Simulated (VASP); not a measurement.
# KMgF3 (Pm-3m) in VASP: further runs

Runs on KMgF3. Level: LDA. Tasks: single point, relaxation of cell and atoms.

Program: VASP 6.6.1. These are calculated values, not measurements. Logs are shortened: lines on timing, memory, paths and dates and some standing lists are left out, and cuts for length are marked.

### 1 Starting point

It takes space group Pm-3m (No. 221, cubic). Conventional cell: a = 3.908 Å, b = 3.908 Å, c = 3.908 Å, α = 90.00°, β = 90.00°, γ = 90.00°. K (site symmetry m-3m) is surrounded by 12 F at 2.76 Å. Mg (site symmetry m-3m) has 6 F at 1.95 Å as nearest neighbours. F (site symmetry 4/mmm) has 2 Mg at 1.95 Å as nearest neighbours.

The cell is a database's computed one.

### 2 Single point, LDA

File INCAR:

```
SYSTEM = KMgF3
PREC     = Accurate       ! precision mode
ENCUT    = 520            ! plane-wave cutoff, eV
EDIFF    = 1E-6           ! SCF threshold, eV
ISMEAR   = -1             ! smearing method
SIGMA    = 0.01           ! smearing width, eV
LREAL    = .FALSE.        ! projectors in reciprocal space
LASPH    = .TRUE.         ! aspherical terms in the spheres
NELM     = 100            ! most SCF steps
ALGO     = Normal         ! electronic algorithm
ISIF     = 2              ! what is computed and relaxed
LWAVE    = .FALSE.        ! write WAVECAR
LCHARG   = .FALSE.        ! write CHGCAR
NBANDS   = 24             ! bands
```

File KPOINTS:

```
Automatic mesh
0
G
  7 7 7
  0 0 0
```

File POSCAR:

```
KMgF3
1.0
    3.9084532579      0.0000000000      0.0000000000
    0.0000000000      3.9084532579      0.0000000000
    0.0000000000      0.0000000000      3.9084532579
K Mg F
1 1 3
Direct
    0.5000000000      0.5000000000      0.5000000000
    0.0000000000      0.0000000000      0.0000000000
    0.0000000000      0.5000000000      0.0000000000
    0.0000000000      0.0000000000      0.5000000000
    0.5000000000      0.0000000000      0.0000000000
```

Potentials or basis: VASP PAW LDA potentials, release 64 (K_sv, Mg, F).

Run with:

```bash
$ cat potpaw_LDA.64/K_sv/POTCAR potpaw_LDA.64/Mg/POTCAR potpaw_LDA.64/F/POTCAR > POTCAR
$ mpirun -np 1 vasp_std > vasp.out
```

OUTCAR:

```text
SYSTEM = KMgF3
   PREC = Accurate
   ENCUT = 520
   EDIFF = 1E-6
   ISMEAR = -1
   LREAL = .FALSE.
   LASPH = .TRUE.
   NELM = 100
   ISIF = 2

 ion  position               nearest neighbor table
   1  0.500  0.500  0.500-   3 2.76   4 2.76   5 2.76   3 2.76   5 2.76   4 2.76   5 2.76   5 2.76
                             3 2.76   4 2.76   3 2.76   4 2.76   2 3.38   2 3.38   2 3.38   2 3.38
   2  0.000  0.000  0.000-   3 1.95   4 1.95   5 1.95   4 1.95   3 1.95   5 1.95   1 3.38   1 3.38
                             1 3.38   1 3.38   1 3.38   1 3.38   1 3.38   1 3.38
   3  0.000  0.500  0.000-   2 1.95   2 1.95   1 2.76   1 2.76   1 2.76   1 2.76
   4  0.000  0.000  0.500-   2 1.95   2 1.95   1 2.76   1 2.76   1 2.76   1 2.76
   5  0.500  0.000  0.000-   2 1.95   2 1.95   1 2.76   1 2.76   1 2.76   1 2.76

  LATTYP: Found a simple cubic cell.
 ALAT       =     3.9084532579

  Lattice vectors:

 A1 = (   3.9084532579,   0.0000000000,   0.0000000000)
 A2 = (   0.0000000000,   3.9084532579,   0.0000000000)
 A3 = (   0.0000000000,   0.0000000000,   3.9084532579)

Analysis of symmetry for initial positions (statically):
=====================================================================
 Subroutine PRICEL returns:
 Original cell was already a primitive cell.

 Routine SETGRP: Setting up the symmetry group for a
 simple cubic supercell.

 Subroutine GETGRP returns: Found 48 space group operations
 (whereof 48 operations were pure point group operations)
 out of a pool of 48 trial point group operations.

The static configuration has the point symmetry O_h .

Analysis of symmetry for dynamics (positions and initial velocities):
=====================================================================
 Subroutine PRICEL returns:
 Original cell was already a primitive cell.

 Routine SETGRP: Setting up the symmetry group for a
 simple cubic supercell.

 Subroutine GETGRP returns: Found 48 space group operations
 (whereof 48 operations were pure point group operations)
 out of a pool of 48 trial point group operations.

The dynamic configuration has the point symmetry O_h .

 Subroutine INISYM returns: Found 48 space group operations
 (whereof 48 operations are pure point group operations),
 and found     1 'primitive' translations

----------------------------------------------------------------------------------------

                                     Primitive cell

  volume of cell :      59.7056

  direct lattice vectors                    reciprocal lattice vectors
     3.908453258  0.000000000  0.000000000     0.255855689  0.000000000  0.000000000
     0.000000000  3.908453258  0.000000000     0.000000000  0.255855689  0.000000000
     0.000000000  0.000000000  3.908453258     0.000000000  0.000000000  0.255855689

  length of vectors
     3.908453258  3.908453258  3.908453258     0.255855689  0.255855689  0.255855689

  position of ions in fractional coordinates (direct lattice)
     0.500000000  0.500000000  0.500000000
     0.000000000  0.000000000  0.000000000
     0.000000000  0.500000000  0.000000000
     0.000000000  0.000000000  0.500000000
     0.500000000  0.000000000  0.000000000

  ion indices of the primitive-cell ions
   primitive index   ion index
                 1           1
                 2           2
                 3           3
                 4           4
                 5           5

----------------------------------------------------------------------------------------

 KPOINTS: Automatic mesh

Automatic generation of k-mesh.
 Grid dimensions read from file:
 generate k-points for:    7    7    7

 Generating k-lattice:

  Cartesian coordinates                     Fractional coordinates (reciprocal lattice)
     0.036550813  0.000000000  0.000000000     0.142857143  0.000000000  0.000000000
     0.000000000  0.036550813  0.000000000     0.000000000  0.142857143  0.000000000
     0.000000000  0.000000000  0.036550813     0.000000000  0.000000000  0.142857143

  Length of vectors
     0.036550813  0.036550813  0.036550813

  Shift w.r.t. Gamma in fractional coordinates (k-lattice)
     0.000000000  0.000000000  0.000000000

 Subroutine IBZKPT returns following result:
 ===========================================

 Found     20 irreducible k-points:

 Following reciprocal coordinates:
            Coordinates               Weight
  0.000000  0.000000  0.000000      1.000000
  0.142857  0.000000  0.000000      6.000000
  0.285714  0.000000  0.000000      6.000000
  0.428571  0.000000  0.000000      6.000000
  0.142857  0.142857  0.000000     12.000000
  0.285714  0.142857  0.000000     24.000000
[... 12 lines left out ...]
  0.428571  0.428571  0.285714     24.000000
  0.428571  0.428571  0.428571      8.000000
   k-points           NKPTS =     20   k-points in BZ     NKDIM =     20   number of bands    NBANDS=     24
   number of dos      NEDOS =    301   number of ions     NIONS =      5
   total plane-waves  NPLWV =  27000
   dimension x,y,z NGX =    30 NGY =   30 NGZ =   30
   dimension x,y,z NGXF=    60 NGYF=   60 NGZF=   60
   ions per type =               1   1   3
   NGX,Y,Z   is equivalent  to a cutoff of  12.76, 12.76, 12.76 a.u.
   NGXF,Y,Z  is equivalent  to a cutoff of  25.52, 25.52, 25.52 a.u.
 SYSTEM =  KMgF3
   PREC   = accura    normal or accurate (medium, high low for compatibility)
   ISTART =      0    job   : 0-new  1-cont  2-samecut
   ICHARG =      2    charge: 1-file 2-atom 10-const
   ISPIN  =      1    spin polarized calculation?
   LNONCOLLINEAR =      F non collinear calculations
   LSORBIT =      F    spin-orbit coupling
   LASPH  =      T    aspherical Exc in radial PAW
   ENCUT  =  520.0 eV  38.22 Ry    6.18 a.u.   7.27  7.27  7.27*2*pi/ulx,y,z
   NELM   =    100;   NELMIN=  2; NELMDL= -5     # of ELM steps
   EDIFF  = 0.1E-05   stopping-criterion for ELM
   LREAL  =      F    real-space projection
   EDIFFG = 0.1E-04   stopping-criterion for IOM
   NSW    =      0    number of steps for IOM
   IBRION =     -1    ionic relax: 0-MD 1-quasi-New 2-CG
   NFREE  =      0    steps in history (QN), initial steepest desc. (CG)
   ISIF   =      2    stress and relaxation
   ISYM   =      2    0-nonsym 1-usesym 2-fastsym
   POTIM  = 0.5000    time-step for ionic-motion
   TEBEG  =    0.0;   TEEND  =   0.0 temperature during run
   PSTRESS=    0.0 pullay stress
   NELECT =      32.0000    total number of electrons
   NUPDOWN=      -1.0000    fix difference up-down
   EMIN   =  10.00;   EMAX   =-10.00  energy-range for DOS
   EFERMI =   0.00;   METHOD = LEGACY
   ISMEAR =    -1;   SIGMA  =   0.01  broadening in eV -4-tet -1-fermi 0-gaus
   EFERMI_NEDOS =   21; number of points for ismear=-14 and -15
   IALGO  =     38    algorithm
   IMIX   =      4    mixing-type and parameters
     AMIX     =   0.40;   BMIX     =  1.00
     AMIX_MAG =   1.60;   BMIX_MAG =  1.00
  volume/ion in A,a.u.               =      11.94        80.58
  Fermi-wavevector in a.u.,A,eV,Ry     =   1.329801  2.512959 24.060134  1.768370
  Thomas-Fermi vector in A             =   2.458936
   LORBIT       =      0    0 simple, 1 ext, 2 COOP (PROOUT), +10 PAW based schemes
   GGA     = CA    functional components
   LHFCALC =     F    Hartree Fock is set to
   AEXX    =    0.0000 exact exchange contribution
   IVDW    =     0    specifies the selected vdW correction
   LEPSILON=     F    determine dielectric tensor
   LRPA    =     F    only Hartree local field effects (RPA)
 non-spin polarized calculation
  energy-cutoff  :      520.00
  volume of cell :       59.71
 maximum number of plane-waves:      1622
 NGX is ok and might be reduce to    30
   NGX = 15   NGY = 15   NGZ = 15

 number of electron      31.9999992 magnetization

 Free energy of the ion-electron system (eV)
  ---------------------------------------------------
  ext. energy  EPLUGINS =         0.00000000
  ---------------------------------------------------
  free energy    TOTEN  =       -27.13104649 eV

  energy without entropy =      -27.13104649  energy(sigma->0) =      -27.13104649

 E-fermi :  -1.3927     XC(G=0): -10.7069

 val. band max:       -1.7187155698   @ k =   0.4286   0.4286   0.4286
 cond. band min:       5.7345337385   @ k =   0.0000   0.0000   0.0000
 fundamental gap:      7.4532493083
 Fermi energy:        -1.3927418257

 k-point     1 :       0.0000    0.0000    0.0000
  band No.  band energies     occupation
      1     -26.7500      2.00000
      2     -21.5712      2.00000
      3     -20.7915      2.00000
      4     -20.7915      2.00000
      5     -10.5032      2.00000
      6     -10.5032      2.00000
[... 16 lines left out ...]
     23      12.5981      0.00000
     24      15.5503      0.00000

 k-point     2 :       0.1429    0.0000    0.0000
  band No.  band energies     occupation
      1     -26.7415      2.00000
      2     -21.5473      2.00000
      3     -20.8264      2.00000
      4     -20.7902      2.00000
      5     -10.4941      2.00000
      6     -10.4879      2.00000
[... 16 lines left out ...]
     23      12.6128      0.00000
     24      15.4741      0.00000

 k-point     3 :       0.2857    0.0000    0.0000
  band No.  band energies     occupation
      1     -26.7221      2.00000
      2     -21.4859      2.00000
      3     -20.9110      2.00000
      4     -20.7851      2.00000
      5     -10.4738      2.00000
      6     -10.4530      2.00000
[... 16 lines left out ...]
     23      12.5430      0.00000
     24      15.2050      0.00000

 k-point     4 :       0.4286    0.0000    0.0000
  band No.  band energies     occupation
      1     -26.7065      2.00000
      2     -21.4228      2.00000
      3     -20.9933      2.00000
      4     -20.7812      2.00000
      5     -10.4577      2.00000
      6     -10.4245      2.00000
[... 16 lines left out ...]
     23      12.7791      0.00000
     24      14.3082      0.00000

 k-point     5 :       0.1429    0.1429    0.0000
  band No.  band energies     occupation
      1     -26.7334      2.00000
      2     -21.5220      2.00000
      3     -20.8409      2.00000
      4     -20.8067      2.00000
      5     -10.5161      2.00000
      6     -10.4730      2.00000
[... 16 lines left out ...]
     23      12.6391      0.00000
     24      15.0043      0.00000

 k-point     6 :       0.2857    0.1429    0.0000
  band No.  band energies     occupation
      1     -26.7152      2.00000
      2     -21.4561      2.00000
      3     -20.9166      2.00000
      4     -20.8084      2.00000
      5     -10.5141      2.00000
      6     -10.4392      2.00000
[... 16 lines left out ...]
     23      12.6166      0.00000
     24      14.5626      0.00000
[... 271 lines left out ...]
 k-point    17 :       0.2857    0.2857    0.2857
  band No.  band energies     occupation
      1     -26.6817      2.00000
      2     -21.2780      2.00000
      3     -20.9328      2.00000
      4     -20.9328      2.00000
      5     -10.5983      2.00000
      6     -10.5983      2.00000
[... 16 lines left out ...]
     23      13.2158      0.00000
     24      14.4879      0.00000

 k-point    18 :       0.4286    0.2857    0.2857
  band No.  band energies     occupation
      1     -26.6717      2.00000
      2     -21.1920      2.00000
      3     -21.0072      2.00000
      4     -20.9250      2.00000
      5     -10.6313      2.00000
      6     -10.6250      2.00000
[... 16 lines left out ...]
     23      13.1639      0.00000
     24      14.1431      0.00000

 k-point    19 :       0.4286    0.4286    0.2857
  band No.  band energies     occupation
      1     -26.6631      2.00000
      2     -21.1037      2.00000
      3     -21.0117      2.00000
      4     -20.9787      2.00000
      5     -10.6809      2.00000
      6     -10.6758      2.00000
[... 16 lines left out ...]
     23      13.4477      0.00000
     24      13.5643      0.00000

 k-point    20 :       0.4286    0.4286    0.4286
  band No.  band energies     occupation
      1     -26.6559      2.00000
      2     -21.0493      2.00000
      3     -21.0018      2.00000
      4     -21.0018      2.00000
      5     -10.7344      2.00000
      6     -10.7344      2.00000
[... 16 lines left out ...]
     23      13.8134      0.00000
     24      14.0105      0.00000

------------------------ aborting loop because EDIFF is reached ----------------------------------------

  FORCE on cell =-STRESS in cart. coord.  units (eV):
  Direction    XX          YY          ZZ          XY          YZ          ZX
  --------------------------------------------------------------------------------------
  -------------------------------------------------------------------------------------
  Total       -0.3182137     -0.3182137     -0.3182137      0.0000000      0.0000000     -0.0000000
  in kB       -8.5391499     -8.5391499     -8.5391499      0.0000000      0.0000000     -0.0000000
  external PRESSURE =      -8.5391499 kB  Pullay stress =       0.0000000 kB

 VOLUME and BASIS-vectors are now :
 -----------------------------------------------------------------------------
  energy-cutoff  :      520.00
  volume of cell :       59.71
      direct lattice vectors                 reciprocal lattice vectors
     3.908453258  0.000000000  0.000000000     0.255855689  0.000000000  0.000000000
     0.000000000  3.908453258  0.000000000     0.000000000  0.255855689  0.000000000
     0.000000000  0.000000000  3.908453258     0.000000000  0.000000000  0.255855689

 POSITION                                       TOTAL-FORCE (eV/Angst)
 -----------------------------------------------------------------------------------
      1.95423      1.95423      1.95423         0.000000      0.000000      0.000000
      0.00000      0.00000      0.00000         0.000000      0.000000      0.000000
      0.00000      1.95423      0.00000         0.000000      0.000000      0.000000
      0.00000      0.00000      1.95423         0.000000      0.000000      0.000000
      1.95423      0.00000      0.00000         0.000000      0.000000      0.000000
 -----------------------------------------------------------------------------------
    total drift:                                0.000000     -0.000000      0.000000

  FREE ENERGIE OF THE ION-ELECTRON SYSTEM (eV)
  ---------------------------------------------------
  free  energy   TOTEN  =       -27.1310464887 eV

  energy  without entropy=      -27.1310464887  energy(sigma->0) =      -27.13104649
```

It took 32 s on 1 thread of Intel Xeon Platinum 8488C (Sapphire Rapids), shared host; peak memory 0.16 GiB.

Results:

```
Free energy            : -27.1310 eV
Pressure               : -0.9 GPa
Band gap on the k mesh : 7.45 eV, indirect (least direct gap 7.74 eV)
```

Caveat: an odd mesh through Γ misses points on the zone boundary, where band edges often lie.

### 3 Relaxation of cell and atoms, LDA

This run uses another cell than the first one, of 12.59 Å³/atom, 1.055 times its volume.

File INCAR:

```
PREC = Accurate
ENCUT = 600
EDIFF = 1E-7
ISMEAR = -1
SIGMA = 0.01
LREAL = False
LASPH = True
NELM = 60
ALGO = Normal
ISIF = 3
LWAVE = False
LCHARG = False
GGA = CA
IBRION = 2
NSW = 80
EDIFFG = -0.01
```

File KPOINTS:

```
regular mesh
0
Gamma
  7 7 7
```

Edit POSCAR of step 2 so:

```diff
@@ -2,5 +2,5 @@
 1.0
-    3.9084532579      0.0000000000      0.0000000000
-    0.0000000000      3.9084532579      0.0000000000
-    0.0000000000      0.0000000000      3.9084532579
+    3.9784682000      0.0000000000      0.0000000000
+    0.0000000000      3.9784682000      0.0000000000
+    0.0000000000      0.0000000000      3.9784682000
 K Mg F
```

Potentials or basis: VASP PAW LDA potentials, release 64 (K_sv, Mg, F).

Run with:

```bash
$ cat potpaw_LDA.64/K_sv/POTCAR potpaw_LDA.64/Mg/POTCAR potpaw_LDA.64/F/POTCAR > POTCAR
$ mpirun -np 1 vasp_std > vasp.out
```

Wall time 60 s (1 thread of Intel Xeon Platinum 8488C (Sapphire Rapids), shared host); peak memory 0.18 GiB.

It converged, with:

```yaml
Free_energy: -27.1505 eV
Relaxed_volume: 11.80 Å³/atom
Relaxed_cell: a = 3.893 Å, b = 3.893 Å, c = 3.893 Å, α = 90.00°, β = 90.00°, γ = 90.00°
Space_group_after_relaxing_to_0.05_Å: Pm-3m (No. 221)
Energy_gained_by_relaxing: 13.2 meV/atom
Ionic_steps: 3
Pressure_after_relaxing: 0.0 GPa
Band_gap_on_the_k_mesh: 7.56 eV, indirect (least direct gap 7.84 eV)
```

Step by step:
```tsv
step	energy change (eV)	largest force (eV/Å)	pressure (GPa)	volume (Å³)
1	0.0000	0.0000	-5.00	62.97
2	-0.0651	0.0000	-0.70	59.46
3	-0.0661	0.0000	-0.01	58.99
```

Final structure:
```
K Mg F
1.0
     3.89288    0.00000    0.00000
     0.00000    3.89288    0.00000
     0.00000    0.00000    3.89288
K Mg F
1 1 3
Cartesian
  1.9464 1.9464 1.9464
  0.0000 0.0000 0.0000
  0.0000 1.9464 0.0000
  0.0000 0.0000 1.9464
  1.9464 0.0000 0.0000
```

Levels at points of the mesh, in eV from the valence-band top:
| k point | band 13 | band 14 | band 15 | band 16 | band 17 | band 18 | band 19 | band 20 |
| --- | --- | --- | --- | --- | --- | --- | --- | --- |
| (0.00, 0.00, 0.00) | -0.68 | -0.29 | -0.29 | -0.29 | 7.56 | 9.90 | 9.90 | 12.23 |

Caveat: an odd mesh through Γ misses points on the zone boundary, where band edges often lie.
